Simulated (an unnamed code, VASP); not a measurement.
## Si: VASP beside the unnamed code

```xyz
2
Lattice="0.0000 2.7221 2.7221 2.7221 0.0000 2.7221 2.7221 2.7221 0.0000" Properties=species:S:1:pos:R:3 pbc="T T T"
Si    2.7221    2.7221    2.7221
Si    4.0832    4.0832    4.0832
```

Alike in both runs: functional r2SCAN; k mesh 10 × 10 × 10; occupations gaussian, width 0.02 eV; no spin polarisation.

The unnamed code relaxed the structure, and its values are those at the end. VASP's run is a single point on that final structure, the one shown.

```csv
,VASP,unnamed code
version,VASP 6.6.1,unnamed code
potentials or method,"VASP PAW PBE potentials, release 64 (Si)","scalar-relativistic, plane waves, PAW"
plane-wave cutoff (eV),520,500
valence electrons in the cell,8,8
```

The unnamed code gave:

| Item | Value |
| --- | --- |
| gap on the k mesh at the Fermi level (eV) | 0.78 |
| least direct gap on the mesh (eV) | 2.74 |
| pressure (GPa) | 0.0 |

**Question.** What did VASP give for the same quantities?

**Answer.** gap on the k mesh at the Fermi level (eV): 0.79; least direct gap on the mesh (eV): 2.75; pressure (GPa): -0.2.

Caveats: the PAW data sets were made with another functional, which shifts forces and pressure a little (VASP). r2SCAN opens gaps a little over a GGA but as a rule still falls short of measured ones. A k mesh can miss the band edges.

Time and hardware:

|  | VASP | unnamed code |
| --- | --- | --- |
| wall time | not given | 1.7 s |
| run on | 1 core | 4 threads |
| processor | Intel Xeon Platinum 8375C (Ice Lake) | Intel Xeon 6975P-C (Granite Rapids) |
| launch command | `mpirun -np 1 vasp_std > vasp.out` | `dft run input.yaml --threads 4 --pin off --max-ram 12288MiB --backend cpu --events-out ev --progress --plain --runs-dir out` |

Each run was timed once on a shared host, so it is rough. The unnamed code's time covers its whole relaxation, of 4 steps. The unnamed code was a development build. These times show the scale of the cost.
